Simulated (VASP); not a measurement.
# Sr2ZnSbN: accuracy against cost in the precision settings and PAW data sets, part 2 of 4

Aim: find what the precision settings and PAW data sets change for Sr2ZnSbN, and what they cost. The series runs use PBE, on a cell relaxed with PBE. The cell is invented: it takes the structure of a Materials Project entry for Sr2ZnSb2 (space group 187 there), with some of its atoms replaced by other elements, volume scaled by an estimate. It may not be a known or stable phase.

VASP 6.6.1, plane waves and PAW; the level of theory is named at each step.

So far. Step 2 (Relaxation of the start cell): It ends with a largest force of 0.005 eV/Å and a pressure of 0.00 GPa. The relaxed cell has a = 4.228, c = 8.468 Å (conventional setting).

### Step 3. Second relaxation

Level of this step: PBE; plane waves and PAW (Sb, Sr_sv, Zn, N); invented cell (VASP).

A relaxation keeps the plane waves of the cell it began with, so it is repeated from the new cell, on a basis made for it.

The input, INCAR:

```
SYSTEM = Sr2ZnSbN
PREC = Accurate
ENCUT = 520
EDIFF = 1E-06
NELM = 100
ISMEAR = -1
SIGMA = 0.05
LREAL = .FALSE.
ALGO = Normal
GGA = PE
LORBIT = 11
LWAVE = .FALSE.
LCHARG = .FALSE.
KPAR = 2
IBRION = 2
NSW = 60
ISIF = 3
EDIFFG = -0.01
```

The input, POSCAR:

```
Sr2ZnSbN
1.0
    4.2277419471      0.0000000000      0.0000000000
   -2.1138709735      3.6613324356      0.0000000000
    0.0000000000      0.0000000000      8.4681219640
Sb Sr Zn N
1 2 1 1
Direct
    0.0000000000      0.0000000000      0.0000000000
    0.3333333300      0.6666666700      0.6746755888
    0.3333333300      0.6666666700      0.3253244112
    0.6666666700      0.3333333300      0.0000000000
    0.6666666700      0.3333333300      0.5000000000
```

The input, KPOINTS:

```
Automatic mesh
0
Gamma
5 5 3
0 0 0
```

PAW data sets: Sb, Sr_sv, Zn and N (PBE family, release 64).

Command:

```console
> mpirun -np 2 vasp_std
```

Log:

```text
[... set-up lines as in an earlier step ...]
 entering main loop
       N       E                     dE             d eps       ncg     rms          rms(c)
DAV:   1     0.327794028758E+03    0.32779E+03   -0.19381E+04   500   0.161E+03
DAV:   2     0.154820803478E+02   -0.31231E+03   -0.30751E+03   539   0.381E+02
DAV:   3    -0.217704705361E+02   -0.37253E+02   -0.36939E+02   738   0.117E+02
DAV:   4    -0.231960380859E+02   -0.14256E+01   -0.14230E+01   744   0.206E+01
DAV:   5    -0.232408873708E+02   -0.44849E-01   -0.44833E-01   792   0.318E+00    0.189E+01
DAV:   6    -0.192192507062E+02    0.40216E+01   -0.47487E+01   699   0.430E+01    0.199E+01
DAV:   7    -0.185605589664E+02    0.65869E+00   -0.77396E+00   592   0.106E+01    0.107E+01
DAV:   8    -0.183561049113E+02    0.20445E+00   -0.12400E+00   628   0.716E+00    0.127E+00
DAV:   9    -0.183532432070E+02    0.28617E-02   -0.10686E-01   768   0.279E+00    0.695E-01
DAV:  10    -0.183540552435E+02   -0.81204E-03   -0.81284E-03   687   0.599E-01    0.336E-01
DAV:  11    -0.183548305140E+02   -0.77527E-03   -0.24204E-03   656   0.315E-01    0.713E-02
DAV:  12    -0.183548600220E+02   -0.29508E-04   -0.79584E-04   750   0.160E-01    0.338E-02
DAV:  13    -0.183548748118E+02   -0.14790E-04   -0.13125E-04   624   0.722E-02    0.141E-02
DAV:  14    -0.183548775163E+02   -0.27046E-05   -0.26896E-05   615   0.192E-02    0.708E-03
DAV:  15    -0.183548784269E+02   -0.91056E-06   -0.66049E-06   527   0.111E-02
   1 F= -.18354878E+02 E0= -.18354823E+02  d E =-.183549E+02
 curvature:   0.00 expect dE= 0.000E+00 dE for cont linesearch  0.000E+00
 trial: gam= 0.00000 g(F)=  0.252E-05 g(S)=  0.299E-04 ort = 0.000E+00 (trialstep = 0.100E+01)
 search vector abs. value=  0.324E-04
 reached required accuracy - stopping structural energy minimisation
```

Elapsed: 56 s, on 2 MPI ranks of AMD EPYC 7R43, shared host; peak memory 0.44 GiB; 82 s of CPU time.

Parts of OUTCAR (step 3):

```text
  LATTYP: Found a hexagonal cell.
 ALAT       =     4.2277419471
 C/A-ratio  =     2.0029893191

The static configuration has the point symmetry D_3h.

 Found     10 irreducible k-points:

   dimension x,y,z NGX =    32 NGY =   32 NGZ =   64
   dimension x,y,z NGXF=    64 NGYF=   64 NGZF=  128

   ENCUT  =  520.0 eV  38.22 Ry    6.18 a.u.   7.86  7.86 15.75*2*pi/ulx,y,z

   NELECT =      42.0000    total number of electrons

 E-fermi :   3.4362

 k-point     1 :       0.0000    0.0000    0.0000
  band No.  band energies     occupation
    ...
     17       2.5867      2.00000
     18       2.5867      2.00000
     19       2.6148      2.00000
     20       3.1081      1.99717
     21       3.1081      1.99717
     22       4.1141      0.00000
     23       4.6218      0.00000
     24       6.1062      0.00000
     25       6.1235      0.00000

 k-point     2 :       0.2000   -0.0000    0.0000
  band No.  band energies     occupation
    ...
     17       0.2085      2.00000
     18       1.9340      2.00000
     19       2.4285      2.00000
     20       2.6811      2.00000
     21       2.9059      1.99995
     22       4.7026      0.00000
     23       5.2155      0.00000
     24       5.9782      0.00000
     25       6.7909      0.00000

  Total        0.0387336      0.0387336     -0.0100525      0.0000000     -0.0000000      0.0000000
  in kB        0.4734383      0.4734384     -0.1228718      0.0000000     -0.0000000      0.0000000
  external PRESSURE =       0.2746683 kB  Pullay stress =       0.0000000 kB

  energy-cutoff  :      520.00
  volume of cell :      131.08
      direct lattice vectors                 reciprocal lattice vectors
     4.227741947  0.000000000  0.000000000     0.236532885  0.136562306  0.000000000
    -2.113870974  3.661332436  0.000000000     0.000000000  0.273124612  0.000000000
     0.000000000  0.000000000  8.468121964     0.000000000  0.000000000  0.118089938

 POSITION                                       TOTAL-FORCE (eV/Angst)
 -----------------------------------------------------------------------------------
      0.00000      0.00000      0.00000         0.000000      0.000000      0.000000
     -0.00000      2.44089      5.71324         0.000000      0.000000      0.005114
     -0.00000      2.44089      2.75489         0.000000      0.000000     -0.005114
      2.11387      1.22044      0.00000        -0.000000      0.000000      0.000000
      2.11387      1.22044      4.23406        -0.000000      0.000000      0.000000
 -----------------------------------------------------------------------------------
    total drift:                                0.000018     -0.000003      0.000000

  FREE ENERGIE OF THE ION-ELECTRON SYSTEM (eV)
  ---------------------------------------------------
  free  energy   TOTEN  =       -18.3548784269 eV

  energy  without entropy=      -18.3547675885  energy(sigma->0) =      -18.35482301

 total charge
# of ion       s       p       d       tot
------------------------------------------
    1        1.098   1.482   0.030   2.609
    2        2.017   5.754   0.216   7.987
    3        2.017   5.754   0.216   7.987
    4        0.636   0.571   9.734  10.941
    5        1.258   2.203   0.000   3.461
--------------------------------------------------
tot          7.026  15.764  10.196  32.986

[... 3 parts as in an earlier step ...]

[... 7 further parts left out ...]
```

Little changed from the start: no atom moved by 0.005 Å and no cell edge by 0.1 %.

A gap read on the k-mesh alone can miss the band edges.

Numbers from this step:

| Property | Result |
| --- | --- |
| free energy (TOTEN) | -18.35 eV |
| energy at zero smearing | -18.35 eV |
| pressure | 0.02747 GPa |
| SCF cycles over all ionic steps | 15 |
| gap on the k-mesh | 0.7209 eV |

It ends with a largest force of 0.005 eV/Å and a pressure of 0.03 GPa. The volume moved by under 0.01 %: the run met its threshold at the first step.

### Step 4. Precision settings: PREC = Low

PREC sets the FFT grids, and LREAL, ADDGRID and LASPH trade speed for accuracy.

The input, INCAR:

```
SYSTEM = Sr2ZnSbN
PREC = Low
ENCUT = 520
EDIFF = 1E-06
NELM = 100
ISMEAR = -1
SIGMA = 0.05
LREAL = .FALSE.
ALGO = Normal
GGA = PE
LORBIT = 11
LWAVE = .FALSE.
LCHARG = .FALSE.
KPAR = 2
ISIF = 2
```

POSCAR is that of step 3.

KPOINTS is that of step 3.

Command:

```console
> mpirun -np 2 vasp_std
```

Log:

```text
[... set-up lines as in an earlier step ...]
 entering main loop
       N       E                     dE             d eps       ncg     rms          rms(c)
DAV:   1     0.327791156247E+03    0.32779E+03   -0.19381E+04   500   0.161E+03
DAV:   2     0.154794691514E+02   -0.31231E+03   -0.30751E+03   539   0.381E+02
DAV:   3    -0.217729378200E+02   -0.37252E+02   -0.36939E+02   738   0.117E+02
DAV:   4    -0.231985012388E+02   -0.14256E+01   -0.14230E+01   744   0.206E+01
DAV:   5    -0.232433516052E+02   -0.44850E-01   -0.44834E-01   792   0.318E+00    0.189E+01
DAV:   6    -0.192222830801E+02    0.40211E+01   -0.47479E+01   699   0.430E+01    0.199E+01
DAV:   7    -0.185643855125E+02    0.65790E+00   -0.77382E+00   592   0.106E+01    0.107E+01
DAV:   8    -0.183597509579E+02    0.20463E+00   -0.12400E+00   628   0.716E+00    0.127E+00
DAV:   9    -0.183568862739E+02    0.28647E-02   -0.10689E-01   768   0.279E+00    0.695E-01
DAV:  10    -0.183576956856E+02   -0.80941E-03   -0.81265E-03   687   0.600E-01    0.336E-01
DAV:  11    -0.183584699116E+02   -0.77423E-03   -0.24231E-03   656   0.315E-01    0.713E-02
DAV:  12    -0.183584993582E+02   -0.29447E-04   -0.79660E-04   750   0.161E-01    0.338E-02
DAV:  13    -0.183585141297E+02   -0.14771E-04   -0.13136E-04   624   0.722E-02    0.141E-02
DAV:  14    -0.183585168535E+02   -0.27239E-05   -0.26895E-05   615   0.191E-02    0.709E-03
DAV:  15    -0.183585177685E+02   -0.91493E-06   -0.66245E-06   527   0.111E-02
   1 F= -.18358518E+02 E0= -.18358463E+02  d E =-.110401E-03
```

Wall time 26 s (2 MPI ranks); peak memory 0.24 GiB.

From OUTCAR (step 4):

```text
The static configuration has the point symmetry D_3h.

 Found     10 irreducible k-points:

   dimension x,y,z NGX =    24 NGY =   24 NGZ =   48
   dimension x,y,z NGXF=    28 NGYF=   28 NGZF=   54

   NELECT =      42.0000    total number of electrons

 E-fermi :   3.4370

 k-point     1 :       0.0000    0.0000    0.0000
  band No.  band energies     occupation
    ...
     17       2.5870      2.00000
     18       2.5871      2.00000
     19       2.6152      2.00000
     20       3.1086      1.99719
     21       3.1086      1.99719
     22       4.1152      0.00000
     23       4.6226      0.00000
     24       6.1065      0.00000
     25       6.1235      0.00000

 k-point     2 :       0.2000   -0.0000    0.0000
  band No.  band energies     occupation
    ...
     17       0.2088      2.00000
     18       1.9342      2.00000
     19       2.4293      2.00000
     20       2.6816      2.00000
     21       2.9066      1.99995
     22       4.7035      0.00000
     23       5.2162      0.00000
     24       5.9787      0.00000
     25       6.7917      0.00000

  Total        0.0484035      0.0484035     -0.0566142      0.0000000      0.0000000      0.0000000
  in kB        0.5916328      0.5916330     -0.6919922      0.0000000      0.0000000      0.0000000
  external PRESSURE =       0.1637579 kB  Pullay stress =       0.0000000 kB

 POSITION                                       TOTAL-FORCE (eV/Angst)
 -----------------------------------------------------------------------------------
      0.00000      0.00000      0.00000         0.000000      0.000000      0.000000
     -0.00000      2.44089      5.71324         0.000000     -0.000000      0.003955
     -0.00000      2.44089      2.75489         0.000000      0.000000     -0.003955
      2.11387      1.22044      0.00000         0.000000      0.000000      0.000000
      2.11387      1.22044      4.23406        -0.000000      0.000000      0.000000
 -----------------------------------------------------------------------------------
    total drift:                                0.000080     -0.000039      0.000000

  FREE ENERGIE OF THE ION-ELECTRON SYSTEM (eV)
  ---------------------------------------------------
  free  energy   TOTEN  =       -18.3585177685 eV

  energy  without entropy=      -18.3584073673  energy(sigma->0) =      -18.35846257

 total charge
# of ion       s       p       d       tot
------------------------------------------
    1        1.098   1.482   0.030   2.610
    2        2.017   5.754   0.216   7.987
    3        2.017   5.754   0.216   7.987
    4        0.636   0.571   9.734  10.941
    5        1.258   2.203   0.000   3.461
--------------------------------------------------
tot          7.026  15.764  10.196  32.986

[... 7 parts as in an earlier step ...]

[... 5 further parts left out ...]
```

Spin-orbit coupling is off here; with elements this heavy it splits and shifts levels by tenths of an eV or more.

This step gave:

```yaml
scf_cycles: 15
free_energy_toten: -18.36 eV
energy_at_zero_smearing: -18.36 eV
fermi_energy: 3.437 eV
pressure: 0.01638 GPa
gap_on_the_k_mesh: 0.7215 eV
least_direct_gap_on_the_k_mesh: 1.007 eV
```

The series starts at -3.6717 eV an atom and 0.02 GPa, after 15 cycles in 26 s.

### Step 5. Precision settings: PREC = Medium

INCAR: that of step 4 with these lines changed.

```diff
@@ -1,3 +1,3 @@
 SYSTEM = Sr2ZnSbN
-PREC = Low
+PREC = Medium
 ENCUT = 520
```

POSCAR is that of step 4.

KPOINTS is that of step 4.

Command:

```console
> mpirun -np 2 vasp_std
```

Log:

```text
[... set-up lines as in an earlier step ...]
 entering main loop
       N       E                     dE             d eps       ncg     rms          rms(c)
DAV:   1     0.327793110695E+03    0.32779E+03   -0.19381E+04   500   0.161E+03
DAV:   2     0.154814693124E+02   -0.31231E+03   -0.30751E+03   539   0.381E+02
DAV:   3    -0.217710012622E+02   -0.37252E+02   -0.36939E+02   738   0.117E+02
DAV:   4    -0.231965679227E+02   -0.14256E+01   -0.14230E+01   744   0.206E+01
[...]
DAV:  13    -0.183557991800E+02   -0.14790E-04   -0.13099E-04   624   0.722E-02    0.141E-02
DAV:  14    -0.183558019146E+02   -0.27346E-05   -0.26839E-05   615   0.192E-02    0.708E-03
DAV:  15    -0.183558028345E+02   -0.91993E-06   -0.66000E-06   527   0.111E-02
   1 F= -.18355803E+02 E0= -.18355747E+02  d E =-.110719E-03
```

Wall time 30 s (2 MPI ranks); peak memory 0.26 GiB.

From OUTCAR (step 5):

```text
  Total        0.0447052      0.0447052     -0.0226648      0.0000000     -0.0000000      0.0000000
  in kB        0.5464294      0.5464296     -0.2770301      0.0000000     -0.0000000      0.0000000
  external PRESSURE =       0.2719430 kB  Pullay stress =       0.0000000 kB

 POSITION                                       TOTAL-FORCE (eV/Angst)
 -----------------------------------------------------------------------------------
      0.00000      0.00000      0.00000        -0.000000      0.000000      0.000000
     -0.00000      2.44089      5.71324         0.000000     -0.000000      0.004962
     -0.00000      2.44089      2.75489         0.000000     -0.000000     -0.004962
      2.11387      1.22044      0.00000        -0.000000      0.000000      0.000000
      2.11387      1.22044      4.23406        -0.000000      0.000000      0.000000
 -----------------------------------------------------------------------------------
    total drift:                               -0.000016      0.000017      0.000000

  FREE ENERGIE OF THE ION-ELECTRON SYSTEM (eV)
  ---------------------------------------------------
  free  energy   TOTEN  =       -18.3558028345 eV

  energy  without entropy=      -18.3556921153  energy(sigma->0) =      -18.35574747

[... 2 parts as in an earlier step ...]

[... 1 further part left out ...]
[key lines of the parts left out:]
E-fermi :   3.4364
```

Against the first of the series the energy moves by +0.54 meV an atom and the pressure by +0.01 GPa, after 15 cycles in 30 s.

### Step 6. Precision settings: PREC = Normal

INCAR: that of step 5 with these lines changed.

```diff
@@ -1,3 +1,3 @@
 SYSTEM = Sr2ZnSbN
-PREC = Medium
+PREC = Normal
 ENCUT = 520
```

POSCAR is that of step 5.

KPOINTS is that of step 5.

Command:

```console
> mpirun -np 2 vasp_std
```

Log:

```text
[... set-up lines as in an earlier step ...]
 entering main loop
       N       E                     dE             d eps       ncg     rms          rms(c)
DAV:   1     0.327794029229E+03    0.32779E+03   -0.19381E+04   500   0.161E+03
DAV:   2     0.154821449256E+02   -0.31231E+03   -0.30751E+03   539   0.381E+02
DAV:   3    -0.217704136113E+02   -0.37253E+02   -0.36939E+02   738   0.117E+02
DAV:   4    -0.231959719373E+02   -0.14256E+01   -0.14230E+01   744   0.206E+01
[...]
DAV:  13    -0.183548590885E+02   -0.14779E-04   -0.13121E-04   624   0.722E-02    0.141E-02
DAV:  14    -0.183548618200E+02   -0.27315E-05   -0.26900E-05   615   0.192E-02    0.708E-03
DAV:  15    -0.183548627376E+02   -0.91759E-06   -0.66086E-06   527   0.111E-02
   1 F= -.18354863E+02 E0= -.18354807E+02  d E =-.110821E-03
```

The job ended after 30 s (2 MPI ranks; peak memory 0.32 GiB).

OUTCAR, selected parts (step 6):

```text
  Total        0.0446133      0.0446133     -0.0097669      0.0000000     -0.0000000      0.0000000
  in kB        0.5453059      0.5453061     -0.1193806      0.0000000     -0.0000000      0.0000000
  external PRESSURE =       0.3237438 kB  Pullay stress =       0.0000000 kB

 POSITION                                       TOTAL-FORCE (eV/Angst)
 -----------------------------------------------------------------------------------
      0.00000      0.00000      0.00000        -0.000000     -0.000000      0.000000
     -0.00000      2.44089      5.71324         0.000000      0.000000      0.005056
     -0.00000      2.44089      2.75489         0.000000     -0.000000     -0.005056
      2.11387      1.22044      0.00000        -0.000000      0.000000      0.000000
      2.11387      1.22044      4.23406         0.000000     -0.000000      0.000000
 -----------------------------------------------------------------------------------
    total drift:                                0.000022     -0.000005      0.000000

  FREE ENERGIE OF THE ION-ELECTRON SYSTEM (eV)
  ---------------------------------------------------
  free  energy   TOTEN  =       -18.3548627376 eV

  energy  without entropy=      -18.3547519169  energy(sigma->0) =      -18.35480733

[... 2 parts as in an earlier step ...]

[... 1 further part left out ...]
[key lines of the parts left out:]
E-fermi :   3.4362
```

Against the first of the series the energy moves by +0.73 meV an atom and the pressure by +0.02 GPa, after 15 cycles in 30 s.

### Step 7. Precision settings: PREC = Single

INCAR: that of step 6 with these lines changed.

```diff
@@ -1,3 +1,3 @@
 SYSTEM = Sr2ZnSbN
-PREC = Normal
+PREC = Single
 ENCUT = 520
```

POSCAR is that of step 6.

KPOINTS is that of step 6.

Command:

```console
> mpirun -np 2 vasp_std
```

Log:

```text
[... set-up lines as in an earlier step ...]
 entering main loop
       N       E                     dE             d eps       ncg     rms          rms(c)
DAV:   1     0.327792901624E+03    0.32779E+03   -0.19381E+04   500   0.161E+03
DAV:   2     0.154809263947E+02   -0.31231E+03   -0.30751E+03   539   0.381E+02
DAV:   3    -0.217716045575E+02   -0.37253E+02   -0.36939E+02   738   0.117E+02
DAV:   4    -0.231971843608E+02   -0.14256E+01   -0.14230E+01   744   0.206E+01
[...]
DAV:  13    -0.183565247188E+02   -0.14792E-04   -0.13122E-04   624   0.722E-02    0.141E-02
DAV:  14    -0.183565274314E+02   -0.27127E-05   -0.26871E-05   615   0.192E-02    0.708E-03
DAV:  15    -0.183565283448E+02   -0.91340E-06   -0.65977E-06   527   0.110E-02
   1 F= -.18356528E+02 E0= -.18356473E+02  d E =-.110597E-03
```

Wall time 38 s (2 MPI ranks); peak memory 0.27 GiB.

Parts of OUTCAR (step 7):

```text
  Total        0.0472478      0.0472478     -0.0072757      0.0000000      0.0000000      0.0000000
  in kB        0.5775076      0.5775078     -0.0889303      0.0000000      0.0000000      0.0000000
  external PRESSURE =       0.3553617 kB  Pullay stress =       0.0000000 kB

 POSITION                                       TOTAL-FORCE (eV/Angst)
 -----------------------------------------------------------------------------------
      0.00000      0.00000      0.00000         0.000000     -0.000000      0.000000
     -0.00000      2.44089      5.71324        -0.000000      0.000000      0.004507
     -0.00000      2.44089      2.75489        -0.000000      0.000000     -0.004507
      2.11387      1.22044      0.00000         0.000000      0.000000      0.000000
      2.11387      1.22044      4.23406        -0.000000      0.000000      0.000000
 -----------------------------------------------------------------------------------
    total drift:                                0.000107     -0.000054     -0.000000

  FREE ENERGIE OF THE ION-ELECTRON SYSTEM (eV)
  ---------------------------------------------------
  free  energy   TOTEN  =       -18.3565283448 eV

  energy  without entropy=      -18.3564177479  energy(sigma->0) =      -18.35647305

[... 2 parts as in an earlier step ...]

[... 1 further part left out ...]
[key lines of the parts left out:]
E-fermi :   3.4365
```

Against the first of the series the energy moves by +0.40 meV an atom and the pressure by +0.02 GPa, after 15 cycles in 38 s.

### Step 8. Precision settings: PREC = Accurate

INCAR: that of step 7 with these lines changed.

```diff
@@ -1,3 +1,3 @@
 SYSTEM = Sr2ZnSbN
-PREC = Single
+PREC = Accurate
 ENCUT = 520
```

POSCAR is that of step 7.

KPOINTS is that of step 7.

Command:

```console
> mpirun -np 2 vasp_std
```

Log:

```text
[... set-up lines as in an earlier step ...]
 entering main loop
       N       E                     dE             d eps       ncg     rms          rms(c)
[... 15 cycles as in an earlier step ...]
   1 F= -.18354878E+02 E0= -.18354823E+02  d E =-.110838E-03
```

The job ended after 46 s (2 MPI ranks; peak memory 0.46 GiB; 69 s of CPU time).

From OUTCAR (step 8):

```text
[... 6 parts as in an earlier step ...]

[... 1 further part left out ...]
[key lines of the parts left out:]
E-fermi :   3.4362
```

Against the first of the series the energy moves by +0.73 meV an atom and the pressure by +0.01 GPa, after 15 cycles in 46 s.

(Part 2 of 4 ends here.)

[Lines on the potential files, build, host, timing and source positions are cut from VASP's logs without a mark.]

[Logs are printed without paths, hosts, clocks, repeated set-up lines and the standing remarks that a program may print on its own settings, such as how far it seeks lower states.]

[Hosts, paths, dates, database ids (printed as entryN), source tags and the programs' standing remarks are cut or masked in the printed files.]

[A measured line is paired with the nearest computed mode of its activity, which favours agreement.]

[In band tables of VASP the shares of atoms and orbitals are scaled to a sum of 1 inside the atoms' spheres.]
